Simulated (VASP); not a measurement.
# LuPt3 (Pm-3m) in VASP: further runs

Aim: see how the results for LuPt3 move with the level of theory and the settings. Levels: BLYP, LDA. Tasks: single point.

Everything below comes from runs of VASP 6.6.1. Logs are shortened: lines on timing, memory, paths and dates and some standing lists are left out, and cuts for length are marked.

### 1 The cell of the first run

Symmetry: Pm-3m, No. 221, cubic system. Conventional cell: a = 4.027 Å, b = 4.027 Å, c = 4.027 Å, α = 90.00°, β = 90.00°, γ = 90.00°. Within 3.8 Å of Lu (site symmetry m-3m) lie 12 Pt at 2.85 Å. Pt (site symmetry 4/mmm) has 4 Lu at 2.85 Å and 8 Pt at 2.85 Å within 3.8 Å.

### 2 Single point, BLYP

Input file INCAR:

```
SYSTEM = LuPt3
PREC = Accurate
ENCUT = 570
EDIFF = 1E-6
ISMEAR = -1
SIGMA = 0.05
LREAL = .FALSE.
LASPH = .TRUE.
NELM = 120
ALGO = Normal
ISIF = 2
LWAVE = .FALSE.
LCHARG = .FALSE.
GGA = B5
ALDAX = 1.0
AGGAX = 1.0
AGGAC = 1.0
ALDAC = 0.0
NBANDS = 48
GGA_COMPAT = .FALSE.
```

Input file KPOINTS:

```
Automatic mesh
0
G
  5 5 5
  0 0 0
```

Input file POSCAR:

```
LuPt3
1.0
    4.0270000000      0.0000000000      0.0000000000
    0.0000000000      4.0270000000      0.0000000000
    0.0000000000      0.0000000000      4.0270000000
Lu Pt
1 3
Direct
    0.0000000000      0.0000000000      0.0000000000
    0.0000000000      0.5000000000      0.5000000000
    0.5000000000      0.0000000000      0.5000000000
    0.5000000000      0.5000000000      0.0000000000
```

Potentials or basis: VASP PAW PBE potentials, release 64 (Lu, Pt_sv_GW).

The run is started by

```bash
$ cat potpaw_PBE.64/Lu/POTCAR potpaw_PBE.64/Pt_sv_GW/POTCAR > POTCAR
$ mpirun -np 1 vasp_std > vasp.out
```

OUTCAR:

```text
SYSTEM = LuPt3
   PREC = Accurate
   ENCUT = 570
   EDIFF = 1E-6
   ISMEAR = -1
   LREAL = .FALSE.
   LASPH = .TRUE.
   NELM = 120
   ISIF = 2
   GGA = B5

 ion  position               nearest neighbor table
   1  0.000  0.000  0.000-   2 2.85   3 2.85   4 2.85   2 2.85   3 2.85   2 2.85   4 2.85   2 2.85
                             3 2.85   4 2.85   3 2.85   4 2.85
   2  0.000  0.500  0.500-   1 2.85   3 2.85   4 2.85   1 2.85   4 2.85   1 2.85   3 2.85   1 2.85
                             3 2.85   4 2.85   4 2.85   3 2.85
   3  0.500  0.000  0.500-   1 2.85   2 2.85   4 2.85   1 2.85   4 2.85   2 2.85   4 2.85   4 2.85
                             1 2.85   2 2.85   1 2.85   2 2.85
   4  0.500  0.500  0.000-   1 2.85   2 2.85   3 2.85   2 2.85   3 2.85   1 2.85   3 2.85   3 2.85
                             1 2.85   2 2.85   2 2.85   1 2.85

  LATTYP: Found a simple cubic cell.
 ALAT       =     4.0270000000

  Lattice vectors:

 A1 = (   4.0270000000,   0.0000000000,   0.0000000000)
 A2 = (   0.0000000000,   4.0270000000,   0.0000000000)
 A3 = (   0.0000000000,   0.0000000000,   4.0270000000)

Analysis of symmetry for initial positions (statically):
=====================================================================
 Subroutine PRICEL returns:
 Original cell was already a primitive cell.

 Routine SETGRP: Setting up the symmetry group for a
 simple cubic supercell.

 Subroutine GETGRP returns: Found 48 space group operations
 (whereof 48 operations were pure point group operations)
 out of a pool of 48 trial point group operations.

The static configuration has the point symmetry O_h .

Analysis of symmetry for dynamics (positions and initial velocities):
=====================================================================
 Subroutine PRICEL returns:
 Original cell was already a primitive cell.

 Routine SETGRP: Setting up the symmetry group for a
 simple cubic supercell.

 Subroutine GETGRP returns: Found 48 space group operations
 (whereof 48 operations were pure point group operations)
 out of a pool of 48 trial point group operations.

The dynamic configuration has the point symmetry O_h .

 Subroutine INISYM returns: Found 48 space group operations
 (whereof 48 operations are pure point group operations),
 and found     1 'primitive' translations

----------------------------------------------------------------------------------------

                                     Primitive cell

  volume of cell :      65.3048

  direct lattice vectors                    reciprocal lattice vectors
     4.027000000  0.000000000  0.000000000     0.248323814  0.000000000  0.000000000
     0.000000000  4.027000000  0.000000000     0.000000000  0.248323814  0.000000000
     0.000000000  0.000000000  4.027000000     0.000000000  0.000000000  0.248323814

  length of vectors
     4.027000000  4.027000000  4.027000000     0.248323814  0.248323814  0.248323814

  position of ions in fractional coordinates (direct lattice)
     0.000000000  0.000000000  0.000000000
     0.000000000  0.500000000  0.500000000
     0.500000000  0.000000000  0.500000000
     0.500000000  0.500000000  0.000000000

  ion indices of the primitive-cell ions
   primitive index   ion index
                 1           1
                 2           2
                 3           3
                 4           4

----------------------------------------------------------------------------------------

 KPOINTS: Automatic mesh

Automatic generation of k-mesh.
 Grid dimensions read from file:
 generate k-points for:    5    5    5

 Generating k-lattice:

  Cartesian coordinates                     Fractional coordinates (reciprocal lattice)
     0.049664763  0.000000000  0.000000000     0.200000000  0.000000000  0.000000000
     0.000000000  0.049664763  0.000000000     0.000000000  0.200000000  0.000000000
     0.000000000  0.000000000  0.049664763     0.000000000  0.000000000  0.200000000

  Length of vectors
     0.049664763  0.049664763  0.049664763

  Shift w.r.t. Gamma in fractional coordinates (k-lattice)
     0.000000000  0.000000000  0.000000000

 Subroutine IBZKPT returns following result:
 ===========================================

 Found     10 irreducible k-points:

 Following reciprocal coordinates:
            Coordinates               Weight
  0.000000  0.000000  0.000000      1.000000
  0.200000  0.000000  0.000000      6.000000
  0.400000  0.000000  0.000000      6.000000
  0.200000  0.200000  0.000000     12.000000
  0.400000  0.200000  0.000000     24.000000
  0.400000  0.400000  0.000000     12.000000
  0.200000  0.200000  0.200000      8.000000
  0.400000  0.200000  0.200000     24.000000
  0.400000  0.400000  0.200000     24.000000
  0.400000  0.400000  0.400000      8.000000
   k-points           NKPTS =     10   k-points in BZ     NKDIM =     10   number of bands    NBANDS=     48
   number of dos      NEDOS =    301   number of ions     NIONS =      4
   total plane-waves  NPLWV =  32768
   dimension x,y,z NGX =    32 NGY =   32 NGZ =   32
   dimension x,y,z NGXF=    64 NGYF=   64 NGZF=   64
   ions per type =               1   3
   NGX,Y,Z   is equivalent  to a cutoff of  13.21, 13.21, 13.21 a.u.
   NGXF,Y,Z  is equivalent  to a cutoff of  26.42, 26.42, 26.42 a.u.
 SYSTEM =  LuPt3
   PREC   = accura    normal or accurate (medium, high low for compatibility)
   ISTART =      0    job   : 0-new  1-cont  2-samecut
   ICHARG =      2    charge: 1-file 2-atom 10-const
   ISPIN  =      1    spin polarized calculation?
   LNONCOLLINEAR =      F non collinear calculations
   LSORBIT =      F    spin-orbit coupling
   LASPH  =      T    aspherical Exc in radial PAW
   ENCUT  =  570.0 eV  41.89 Ry    6.47 a.u.   7.84  7.84  7.84*2*pi/ulx,y,z
   NELM   =    120;   NELMIN=  2; NELMDL= -5     # of ELM steps
   EDIFF  = 0.1E-05   stopping-criterion for ELM
   LREAL  =      F    real-space projection
   EDIFFG = 0.1E-04   stopping-criterion for IOM
   NSW    =      0    number of steps for IOM
   IBRION =     -1    ionic relax: 0-MD 1-quasi-New 2-CG
   NFREE  =      0    steps in history (QN), initial steepest desc. (CG)
   ISIF   =      2    stress and relaxation
   ISYM   =      2    0-nonsym 1-usesym 2-fastsym
   POTIM  = 0.5000    time-step for ionic-motion
   TEBEG  =    0.0;   TEEND  =   0.0 temperature during run
   PSTRESS=    0.0 pullay stress
   NELECT =      79.0000    total number of electrons
   NUPDOWN=      -1.0000    fix difference up-down
   EMIN   =  10.00;   EMAX   =-10.00  energy-range for DOS
   EFERMI =   0.00;   METHOD = LEGACY
   ISMEAR =    -1;   SIGMA  =   0.05  broadening in eV -4-tet -1-fermi 0-gaus
   EFERMI_NEDOS =   21; number of points for ismear=-14 and -15
   IALGO  =     38    algorithm
   IMIX   =      4    mixing-type and parameters
     AMIX     =   0.40;   BMIX     =  1.00
     AMIX_MAG =   1.60;   BMIX_MAG =  1.00
  volume/ion in A,a.u.               =      16.33       110.17
  Fermi-wavevector in a.u.,A,eV,Ry     =   1.744358  3.296358 41.399590  3.042784
  Thomas-Fermi vector in A             =   2.816253
   LORBIT       =      0    0 simple, 1 ext, 2 COOP (PROOUT), +10 PAW based schemes
   GGA     = B5    functional components
   LHFCALC =     F    Hartree Fock is set to
   AEXX    =    0.0000 exact exchange contribution
   IVDW    =     0    specifies the selected vdW correction
   LEPSILON=     F    determine dielectric tensor
   LRPA    =     F    only Hartree local field effects (RPA)
 non-spin polarized calculation
  energy-cutoff  :      570.00
  volume of cell :       65.30
 maximum number of plane-waves:      2030
 NGX is ok and might be reduce to    32
   NGX = 15   NGY = 15   NGZ = 15

 number of electron      79.0000005 magnetization

 Free energy of the ion-electron system (eV)
  ---------------------------------------------------
  ext. energy  EPLUGINS =         0.00000000
  ---------------------------------------------------
  free energy    TOTEN  =       -22.62003304 eV

  energy without entropy =      -22.60838114  energy(sigma->0) =      -22.61420709

 E-fermi :   8.8921     XC(G=0): -12.9968

 val. band max:        8.8721730829   @ k =   0.4000   0.4000   0.4000
 cond. band min:       9.0151699984   @ k =   0.2000   0.2000   0.2000
 fundamental gap:      0.1429969156
 Fermi energy:         8.8920808217

 k-point     1 :       0.0000    0.0000    0.0000
  band No.  band energies     occupation
      1     -88.7956      2.00000
      2     -88.7707      2.00000
      3     -88.7707      2.00000
      4     -46.1763      2.00000
      5     -43.3845      2.00000
      6     -43.3845      2.00000
[... 40 lines left out ...]
     47      15.9987      0.00000
     48      19.6050      0.00000

 k-point     2 :       0.2000    0.0000    0.0000
  band No.  band energies     occupation
      1     -88.7933      2.00000
      2     -88.7728      2.00000
      3     -88.7708      2.00000
      4     -46.1781      2.00000
      5     -43.3717      2.00000
      6     -43.3717      2.00000
[... 40 lines left out ...]
     47      16.0600      0.00000
     48      16.6790      0.00000

 k-point     3 :       0.4000    0.0000    0.0000
  band No.  band energies     occupation
      1     -88.7882      2.00000
      2     -88.7779      2.00000
      3     -88.7714      2.00000
      4     -46.1810      2.00000
      5     -43.3453      2.00000
      6     -43.3453      2.00000
[... 40 lines left out ...]
     47      17.7090      0.00000
     48      17.7090      0.00000

 k-point     4 :       0.2000    0.2000    0.0000
  band No.  band energies     occupation
      1     -88.7912      2.00000
      2     -88.7736      2.00000
      3     -88.7719      2.00000
      4     -46.1792      2.00000
      5     -43.3740      2.00000
      6     -43.3582      2.00000
[... 244 lines left out ...]
     47      16.6766      0.00000
     48      17.2059      0.00000

 k-point     9 :       0.4000    0.4000    0.2000
  band No.  band energies     occupation
      1     -88.7824      2.00000
      2     -88.7786      2.00000
      3     -88.7766      2.00000
      4     -46.1785      2.00000
      5     -43.3936      2.00000
      6     -43.3520      2.00000
[... 40 lines left out ...]
     47      15.9163      0.00000
     48      17.8972      0.00000

 k-point    10 :       0.4000    0.4000    0.4000
  band No.  band energies     occupation
      1     -88.7802      2.00000
      2     -88.7782      2.00000
      3     -88.7782      2.00000
      4     -46.1750      2.00000
      5     -43.4313      2.00000
      6     -43.3577      2.00000
[... 40 lines left out ...]
     47      15.4620      0.00000
     48      18.5083      0.00000

------------------------ aborting loop because EDIFF is reached ----------------------------------------

  FORCE on cell =-STRESS in cart. coord.  units (eV):
  Direction    XX          YY          ZZ          XY          YZ          ZX
  --------------------------------------------------------------------------------------
  -------------------------------------------------------------------------------------
  Total        8.3054216      8.3054216      8.3054216     -0.0000000     -0.0000000      0.0000000
  in kB      203.7639622    203.7639622    203.7639622     -0.0000000     -0.0000000      0.0000000
  external PRESSURE =     203.7639622 kB  Pullay stress =       0.0000000 kB

 VOLUME and BASIS-vectors are now :
 -----------------------------------------------------------------------------
  energy-cutoff  :      570.00
  volume of cell :       65.30
      direct lattice vectors                 reciprocal lattice vectors
     4.027000000  0.000000000  0.000000000     0.248323814  0.000000000  0.000000000
     0.000000000  4.027000000  0.000000000     0.000000000  0.248323814  0.000000000
     0.000000000  0.000000000  4.027000000     0.000000000  0.000000000  0.248323814

 POSITION                                       TOTAL-FORCE (eV/Angst)
 -----------------------------------------------------------------------------------
      0.00000      0.00000      0.00000         0.000000      0.000000      0.000000
      0.00000      2.01350      2.01350         0.000000      0.000000      0.000000
      2.01350      0.00000      2.01350         0.000000      0.000000      0.000000
      2.01350      2.01350      0.00000         0.000000      0.000000      0.000000
 -----------------------------------------------------------------------------------
    total drift:                                0.000000     -0.000000     -0.000000

  FREE ENERGIE OF THE ION-ELECTRON SYSTEM (eV)
  ---------------------------------------------------
  free  energy   TOTEN  =       -22.6200330430 eV

  energy  without entropy=      -22.6083811411  energy(sigma->0) =      -22.61420709
```

Wall time 47 s (1 thread of Intel Xeon 6975P-C (Granite Rapids), shared host); peak memory 0.2 GiB.

What came out:

- Free energy: -22.6200 eV
- Pressure: 20.4 GPa
- Band gap on the k mesh: zero (an odd number of electrons rules out a gap without spin polarisation)

Levels at points of the mesh, in eV from the Fermi level:
```tsv
k point	band 37	band 38	band 39	band 40	band 41	band 42
(0.00, 0.00, 0.00)	0.39	0.39	0.39	2.93	2.93	2.93
```

Caveat: the cell stands under pressure; the PAW data sets were made with another functional, which shifts forces and pressure a little; spin-orbit coupling is left out, which moves the levels of the heavy elements.

### 3 Single point, LDA

Input file INCAR:

```
SYSTEM = LuPt3
PREC = Accurate ; ENCUT = 570
EDIFF = 1E-6 ; ISMEAR = -1
SIGMA = 0.05 ; LREAL = .FALSE.
LASPH = .TRUE. ; NELM = 120
ALGO = Normal ; ISIF = 2
LWAVE = .FALSE. ; LCHARG = .TRUE.
GGA = CA ; LELF = .TRUE.
LVHAR = .TRUE. ; NBANDS = 48
GGA_COMPAT = .FALSE.
```

Input file KPOINTS:

```
regular mesh
0
G
  5 5 5
  0 0 0
```

POSCAR is that of step 2.

Potentials or basis: VASP PAW PBE potentials, release 64 (Lu, Pt_sv_GW).

The run is started by

```bash
$ cat potpaw_PBE.64/Lu/POTCAR potpaw_PBE.64/Pt_sv_GW/POTCAR > POTCAR
$ mpirun -np 1 vasp_std > vasp.out
```

Wall time 31 s (1 thread of Intel Xeon Platinum 8259CL at 2.50GHz (Skylake/Cascade Lake), shared host); peak memory 0.18 GiB.

It converged, with:

```yaml
Free_energy: -32.1595 eV
Pressure: -4.7 GPa
Band_gap_on_the_k_mesh: zero (an odd number of electrons rules out a gap without spin polarisation)
```

Levels at points of the mesh, in eV from the Fermi level:
| k point | band 35 | band 36 | band 37 | band 38 | band 39 | band 40 | band 41 | band 42 | band 43 | band 44 |
| --- | --- | --- | --- | --- | --- | --- | --- | --- | --- | --- |
| (0.00, 0.00, 0.00) | -1.04 | -0.10 | 0.39 | 0.39 | 0.39 | 2.73 | 2.73 | 2.73 | 4.25 | 4.25 |

Caveat: the cell stands under tension; the PAW data sets were made with another functional, which shifts forces and pressure a little; spin-orbit coupling is left out, which moves the levels of the heavy elements.

The gap in the log of VASP goes by the Fermi energy; the results here count the filled bands.